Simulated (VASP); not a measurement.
# MgZrF6 (P1) in VASP: a series of runs

Runs on MgZrF6. Level: PBEsol. Tasks: single point.

All numbers are computed with VASP 6.6.1; they aren't measurements. Logs are shortened: lines on timing, memory, paths and dates and some standing lists are left out, and cuts for length are marked.

## 1. The cell of the first run

The typed cell holds 16 atoms: a = 5.714 Å, b = 5.714 Å, c = 8.081 Å, α = 90.00°, β = 90.00°, γ = 90.00°.

## 2. Single point, PBEsol

Input file INCAR:

```
SYSTEM = MgZrF6
PREC = Accurate
ENCUT = 520
EDIFF = 1E-6
ISMEAR = -1
SIGMA = 0.1034
LREAL = Auto
LASPH = .True.
NELM = 80
ALGO = Normal
ISIF = 2
LWAVE = .False.
LCHARG = .False.
GGA = PS
NBANDS = 70
```

Input file KPOINTS:

```
Automatic mesh
0
Gamma
  2 2 1
  0.5 0.5 0
```

Input file POSCAR:

```
MgZrF6
1.0
    4.0404964702      0.0000000000     -4.0404964702
   -4.0404964702      0.0000000000     -4.0404964702
    0.0000000000      8.0809929404      0.0000000000
Mg Zr F
2 2 12
Direct
    0.5145367693      0.5286852781      0.0038584367
   -0.0060144837      0.0084285434      0.5172019120
    0.5141098415      0.5004634987      0.4858315097
   -0.0037422381      0.0074321312      0.0086793789
    0.2268099989      0.7379273864      0.0083728572
    0.7400315833      0.2136447851      0.4659257876
    0.7467026694      0.2717330675      0.0212618674
    0.2883484761      0.7317694798      0.4550305918
    0.4509406241      0.4826317791      0.7134697484
    0.0314960057      0.0068423522      0.2586376471
    0.5342083617      0.4779598285      0.2375201926
   -0.0041930491      0.0240514998      0.7512493879
    0.7664371254      0.7410494037     -0.0191882360
    0.2523838364      0.2377571685      0.4676999507
    0.1873358894      0.2764157841     -0.0061866160
    0.7761996634      0.7247027739      0.5109358504
```

Potentials or basis: VASP PAW PBE potentials, release 64 (Mg, Zr_sv, F).

The run is started by

```console
$ cat potpaw_PBE.64/Mg/POTCAR potpaw_PBE.64/Zr_sv/POTCAR potpaw_PBE.64/F/POTCAR > POTCAR
$ mpirun -np 1 vasp_std > vasp.out
```

OUTCAR:

```text
SYSTEM = MgZrF6
   PREC = Accurate
   ENCUT = 520
   EDIFF = 1E-6
   ISMEAR = -1
   LREAL = Auto
   LASPH = .True.
   NELM = 80
   ISIF = 2
   GGA = PS

 ion  position               nearest neighbor table
   1  0.515  0.529  0.004-  13 1.89  11 1.91   7 1.98   5 2.03  15 2.36   9 2.39
   2  0.994  0.008  0.517-  12 1.89   6 1.91  14 2.01  16 2.04  10 2.10   8 2.36
   3  0.514  0.500  0.486-   8 1.86   9 1.88  16 1.98  11 2.01   6 2.09  14 2.12
   4  0.996  0.007  0.009-  15 1.89  13 2.02   5 2.03  10 2.03   7 2.08  12 2.08
   5  0.227  0.738  0.008-   4 2.03   1 2.03
   6  0.740  0.214  0.466-   2 1.91   3 2.09
   7  0.747  0.272  0.021-   1 1.98   4 2.08
   8  0.288  0.732  0.455-   3 1.86   2 2.36
   9  0.451  0.483  0.713-   3 1.88   1 2.39
  10  0.031  0.007  0.259-   4 2.03   2 2.10
  11  0.534  0.478  0.238-   1 1.91   3 2.01
  12  0.996  0.024  0.751-   2 1.89   4 2.08
  13  0.766  0.741  0.981-   1 1.89   4 2.02
  14  0.252  0.238  0.468-   2 2.01   3 2.12
  15  0.187  0.276  0.994-   4 1.89   1 2.36
  16  0.776  0.725  0.511-   3 1.98   2 2.04

  LATTYP: Found a simple tetragonal cell.
 ALAT       =     5.7141249069
 C/A-ratio  =     1.4142135624

  Lattice vectors:

 A1 = (   4.0404964702,   0.0000000000,  -4.0404964702)
 A2 = (  -4.0404964702,   0.0000000000,  -4.0404964702)
 A3 = (   0.0000000000,   8.0809929404,   0.0000000000)

Analysis of symmetry for initial positions (statically):
=====================================================================
 Subroutine PRICEL returns:
 Original cell was already a primitive cell.

 Routine SETGRP: Setting up the symmetry group for a
 simple tetragonal supercell.

 Subroutine GETGRP returns: Found  1 space group operations
 (whereof  1 operations were pure point group operations)
 out of a pool of 16 trial point group operations.

The static configuration has the point symmetry C_1 .

Analysis of symmetry for dynamics (positions and initial velocities):
=====================================================================
 Subroutine PRICEL returns:
 Original cell was already a primitive cell.

 Routine SETGRP: Setting up the symmetry group for a
 simple tetragonal supercell.

 Subroutine GETGRP returns: Found  1 space group operations
 (whereof  1 operations were pure point group operations)
 out of a pool of 16 trial point group operations.

The dynamic configuration has the point symmetry C_1 .

 Subroutine INISYM returns: Found  1 space group operations
 (whereof  1 operations are pure point group operations),
 and found     1 'primitive' translations

----------------------------------------------------------------------------------------

                                     Primitive cell

  volume of cell :     263.8543

  direct lattice vectors                    reciprocal lattice vectors
     4.040496470  0.000000000 -4.040496470     0.123747169  0.000000000 -0.123747169
    -4.040496470  0.000000000 -4.040496470    -0.123747169  0.000000000 -0.123747169
     0.000000000  8.080992940  0.000000000     0.000000000  0.123747169  0.000000000

  length of vectors
     5.714124907  5.714124907  8.080992940     0.175004925  0.175004925  0.123747169

  position of ions in fractional coordinates (direct lattice)
     0.514536769  0.528685278  0.003858437
     0.993985516  0.008428543  0.517201912
     0.514109842  0.500463499  0.485831510
     0.996257762  0.007432131  0.008679379
     0.226809999  0.737927386  0.008372857
     0.740031583  0.213644785  0.465925788
[... 8 lines left out ...]
     0.187335889  0.276415784  0.993813384
     0.776199663  0.724702774  0.510935850

  ion indices of the primitive-cell ions
   primitive index   ion index
                 1           1
                 2           2
                 3           3
                 4           4
                 5           5
                 6           6
[... 8 lines left out ...]
                15          15
                16          16

----------------------------------------------------------------------------------------

 KPOINTS: Automatic mesh

Automatic generation of k-mesh.
 Grid dimensions read from file:
 generate k-points for:    2    2    1

 Generating k-lattice:

  Cartesian coordinates                     Fractional coordinates (reciprocal lattice)
     0.061873585  0.000000000 -0.061873585     0.500000000  0.000000000  0.000000000
    -0.061873585  0.000000000 -0.061873585     0.000000000  0.500000000  0.000000000
     0.000000000  0.123747169  0.000000000     0.000000000  0.000000000  1.000000000

  Length of vectors
     0.087502462  0.087502462  0.123747169

  Shift w.r.t. Gamma in fractional coordinates (k-lattice)
     0.500000000  0.500000000  0.000000000

 Subroutine IBZKPT returns following result:
 ===========================================

 Found      2 irreducible k-points:

 Following reciprocal coordinates:
            Coordinates               Weight
  0.250000  0.250000  0.000000      2.000000
 -0.250000  0.250000  0.000000      2.000000
   k-points           NKPTS =      2   k-points in BZ     NKDIM =      2   number of bands    NBANDS=     70
   number of dos      NEDOS =    301   number of ions     NIONS =     16
   total plane-waves  NPLWV = 105840
   dimension x,y,z NGX =    42 NGY =   42 NGZ =   60
   dimension x,y,z NGXF=    84 NGYF=   84 NGZF=  120
   ions per type =               2   2  12
   NGX,Y,Z   is equivalent  to a cutoff of  12.22, 12.22, 12.34 a.u.
   NGXF,Y,Z  is equivalent  to a cutoff of  24.44, 24.44, 24.69 a.u.
 SYSTEM =  MgZrF6
   PREC   = accura    normal or accurate (medium, high low for compatibility)
   ISTART =      0    job   : 0-new  1-cont  2-samecut
   ICHARG =      2    charge: 1-file 2-atom 10-const
   ISPIN  =      1    spin polarized calculation?
   LNONCOLLINEAR =      F non collinear calculations
   LSORBIT =      F    spin-orbit coupling
   LASPH  =      T    aspherical Exc in radial PAW
   ENCUT  =  520.0 eV  38.22 Ry    6.18 a.u.  10.62 10.62 15.03*2*pi/ulx,y,z
   NELM   =     80;   NELMIN=  2; NELMDL= -5     # of ELM steps
   EDIFF  = 0.1E-05   stopping-criterion for ELM
   LREAL  =      T    real-space projection
   EDIFFG = 0.1E-04   stopping-criterion for IOM
   NSW    =      0    number of steps for IOM
   IBRION =     -1    ionic relax: 0-MD 1-quasi-New 2-CG
   NFREE  =      0    steps in history (QN), initial steepest desc. (CG)
   ISIF   =      2    stress and relaxation
   ISYM   =      2    0-nonsym 1-usesym 2-fastsym
   POTIM  = 0.5000    time-step for ionic-motion
   TEBEG  =    0.0;   TEEND  =   0.0 temperature during run
   PSTRESS=    0.0 pullay stress
   NELECT =     112.0000    total number of electrons
   NUPDOWN=      -1.0000    fix difference up-down
   EMIN   =  10.00;   EMAX   =-10.00  energy-range for DOS
   EFERMI =   0.00;   METHOD = LEGACY
   ISMEAR =    -1;   SIGMA  =   0.10  broadening in eV -4-tet -1-fermi 0-gaus
   EFERMI_NEDOS =   21; number of points for ismear=-14 and -15
   IALGO  =     38    algorithm
   IMIX   =      4    mixing-type and parameters
     AMIX     =   0.40;   BMIX     =  1.00
     AMIX_MAG =   1.60;   BMIX_MAG =  1.00
  volume/ion in A,a.u.               =      16.49       111.29
  Fermi-wavevector in a.u.,A,eV,Ry     =   1.230343  2.325011 20.595727  1.513743
  Thomas-Fermi vector in A             =   2.365195
   LORBIT       =      0    0 simple, 1 ext, 2 COOP (PROOUT), +10 PAW based schemes
   GGA     = PS    functional components
   LHFCALC =     F    Hartree Fock is set to
   AEXX    =    0.0000 exact exchange contribution
   IVDW    =     0    specifies the selected vdW correction
   LEPSILON=     F    determine dielectric tensor
   LRPA    =     F    only Hartree local field effects (RPA)
 non-spin polarized calculation
  energy-cutoff  :      520.00
  volume of cell :      263.85
 maximum number of plane-waves:      7095
 NGX is ok and might be reduce to    42
   NGX = 21   NGY = 21   NGZ = 31

 number of electron     111.9999993 magnetization

 Free energy of the ion-electron system (eV)
  ---------------------------------------------------
  ext. energy  EPLUGINS =         0.00000000
  ---------------------------------------------------
  free energy    TOTEN  =      -102.29721908 eV

  energy without entropy =     -102.29721908  energy(sigma->0) =     -102.29721908

 E-fermi :   0.0215     XC(G=0):  -8.0813

 val. band max:       -2.4865961637   @ k =  -0.2500   0.2500   0.0000
 cond. band min:       3.5201742760   @ k =   0.2500   0.2500   0.0000
 fundamental gap:      6.0067704397
 Fermi energy:         0.0215019974

 k-point     1 :       0.2500    0.2500    0.0000
  band No.  band energies     occupation
      1     -49.2403      2.00000
      2     -48.5655      2.00000
      3     -28.2204      2.00000
      4     -27.7191      2.00000
      5     -27.7151      2.00000
      6     -27.6742      2.00000
[... 60 lines left out ...]
     67       7.5889      0.00000
     68       7.6822      0.00000

 k-point     2 :      -0.2500    0.2500    0.0000
  band No.  band energies     occupation
      1     -49.2403      2.00000
      2     -48.5655      2.00000
      3     -28.2199      2.00000
      4     -27.7201      2.00000
      5     -27.7146      2.00000
      6     -27.6744      2.00000
[... 60 lines left out ...]
     67       7.5400      0.00000
     68       7.7869      0.00000
 [bands above 68 left out]

------------------------ aborting loop because EDIFF is reached ----------------------------------------

  FORCE on cell =-STRESS in cart. coord.  units (eV):
  Direction    XX          YY          ZZ          XY          YZ          ZX
  --------------------------------------------------------------------------------------
  -------------------------------------------------------------------------------------
  Total        0.3776989      2.4350565      1.0371363     -0.3160208      0.8307061     -0.4493547
  in kB        2.2934647     14.7861615      6.2977037     -1.9189431      5.0442172     -2.7285734
  external PRESSURE =       7.7924433 kB  Pullay stress =       0.0000000 kB

 VOLUME and BASIS-vectors are now :
 -----------------------------------------------------------------------------
  energy-cutoff  :      520.00
  volume of cell :      263.85
      direct lattice vectors                 reciprocal lattice vectors
     4.040496470  0.000000000 -4.040496470     0.123747169  0.000000000 -0.123747169
    -4.040496470  0.000000000 -4.040496470    -0.123747169  0.000000000 -0.123747169
     0.000000000  8.080992940  0.000000000     0.000000000  0.123747169  0.000000000

 POSITION                                       TOTAL-FORCE (eV/Angst)
 -----------------------------------------------------------------------------------
     -0.05717      0.03118     -4.21514        -0.032866     -0.182109      1.152572
      3.98214      4.17950     -4.05025         0.444065     -1.372501     -0.416716
      0.05514      3.92600     -4.09938         2.866829     -2.087827      1.550750
      3.99535      0.07014     -4.05541        -0.468657      0.931493      0.603172
     -2.06517      0.06766     -3.89802         0.373463     -0.239060     -0.736904
      2.12686      3.76514     -3.85333        -0.451042      0.573338     -0.167317
[... 8 lines left out ...]
     -0.35993      8.03100     -1.87379         0.594978     -0.164827     -2.242941
      0.20807      4.12887     -6.06439         0.110504      0.138006     -0.878056
 -----------------------------------------------------------------------------------
    total drift:                                0.000969     -0.001397     -0.000757

  FREE ENERGIE OF THE ION-ELECTRON SYSTEM (eV)
  ---------------------------------------------------
  free  energy   TOTEN  =      -102.2972190758 eV

  energy  without entropy=     -102.2972190756  energy(sigma->0) =     -102.29721908
```

It took 70 s on 1 thread of Intel Xeon Platinum 8259CL at 2.50GHz (Skylake/Cascade Lake), shared host; peak memory 0.31 GiB.

Results:

```
Free energy            : -102.2972 eV
Pressure               : 0.8 GPa
Largest force          : 3.871 eV/Å
Band gap on the k mesh : 6.01 eV
```

Forces on the atoms (eV/Å):
```
Mg  -0.033 -0.182  1.153
Mg   0.444 -1.373 -0.417
Zr   2.867 -2.088  1.551
Zr  -0.469  0.931  0.603
F    0.373 -0.239 -0.737
F   -0.451  0.573 -0.167
F    0.615 -0.681  0.796
F   -2.893  0.046 -0.046
F   -0.019  3.339  0.031
F   -0.090 -1.001  0.675
F   -0.552 -0.348 -0.151
F    0.194  0.558  0.109
F   -0.621 -0.109  0.260
F   -0.071  0.599 -0.539
F    0.595 -0.165 -2.243
F    0.111  0.138 -0.878
```

Caveat: the k points lie up to 0.78 Å⁻¹ apart; the atoms stand as in a frame of molecular dynamics; the PAW data sets were made with another functional, which shifts forces and pressure a little; a shifted mesh leaves out Γ, where band edges can lie. A k mesh can miss the band edges.

## 3. Single point, PBEsol

Input file INCAR:

```
PREC = Accurate ; ENCUT = 520
EDIFF = 1E-6 ; ISMEAR = -1
SIGMA = 0.1034 ; LREAL = Auto
LASPH = True ; NELM = 100
ALGO = Normal ; ISIF = 2
LWAVE = False ; LCHARG = False
GGA = PS ; NBANDS = 70
```

KPOINTS is that of step 2.

Input file POSCAR:

```
MgZrF6
1.0
    4.0404964702      0.0000000000     -4.0404964702
   -4.0404964702      0.0000000000     -4.0404964702
    0.0000000000      8.0809929404      0.0000000000
Mg Zr F
2 2 12
Direct
    0.5185313279      0.5022551102      0.0252909514
   -0.0303924285      0.0126384221      0.5409675559
    0.4899191262      0.5065022368      0.4913003921
    0.0210419686      0.0094649260      0.0035677546
    0.2876491809      0.7504967576      0.0074549007
    0.7356930075      0.2745256698      0.5538522349
    0.7644296989      0.2613469676     -0.0044878148
    0.2480229861      0.7467319975      0.4726748344
    0.4717136902      0.4891961952      0.7570340731
    0.0343692913     -0.0469808602      0.2317017245
    0.5257643499      0.4869852045      0.2555927242
   -0.0168485483      0.0089584288      0.7621323327
    0.7794856457      0.7532183291     -0.0026293798
    0.2262945920      0.2925701108      0.4943859040
    0.2732932718      0.2547059520     -0.0149735312
    0.7319987833      0.7702552206      0.5050626860
```

Potentials or basis: VASP PAW PBE potentials, release 64 (Mg, Zr_sv, F).

The run is started by

```console
$ cat potpaw_PBE.64/Mg/POTCAR potpaw_PBE.64/Zr_sv/POTCAR potpaw_PBE.64/F/POTCAR > POTCAR
$ mpirun -np 1 vasp_std > vasp.out
```

Run time: 75 s. Hardware: 1 thread of Intel Xeon Platinum 8259CL at 2.50GHz (Skylake/Cascade Lake), shared host; peak memory 0.31 GiB.

It converged, with:

- Free energy: -102.2465 eV
- Pressure: 1.0 GPa
- Largest force: 4.289 eV/Å
- Band gap on the k mesh: 5.92 eV

Forces on the atoms (eV/Å):
```
Mg  -0.120 -2.451 -0.199
Mg   0.234 -1.982 -0.301
Zr  -0.274  4.208 -0.785
Zr   0.481 -0.539 -0.162
F   -0.983 -0.104 -0.042
F    1.191 -0.778  0.081
F    0.535  0.522 -0.064
F   -1.441  0.495 -0.272
F   -0.300 -1.159 -0.512
F   -0.538  2.691 -0.041
F    0.477 -1.013 -0.009
F    0.473 -0.457 -0.032
F   -0.036  0.112  0.470
F    0.321 -0.083  1.965
F   -0.011  0.610  0.221
F   -0.008 -0.070 -0.318
```

Stress tensor (GPa, compression positive):
```
-1.99 -0.13 -0.02
-0.13  6.24 -0.07
-0.02 -0.07 -1.27
```

Levels at points of the mesh, in eV from the valence-band top:
```tsv
k point	band 52	band 53	band 54	band 55	band 56	band 57	band 58	band 59	band 60	band 61
(0.25, 0.25, 0.00)	-1.06	-0.87	-0.81	-0.15	0.00	5.92	5.99	6.04	6.10	6.22
```

Caveat: the k points lie up to 0.78 Å⁻¹ apart; the atoms stand as in a frame of molecular dynamics; the PAW data sets were made with another functional, which shifts forces and pressure a little; a shifted mesh leaves out Γ, where band edges can lie. A k mesh can miss the band edges.

(Part 1 of 2 ends here.)
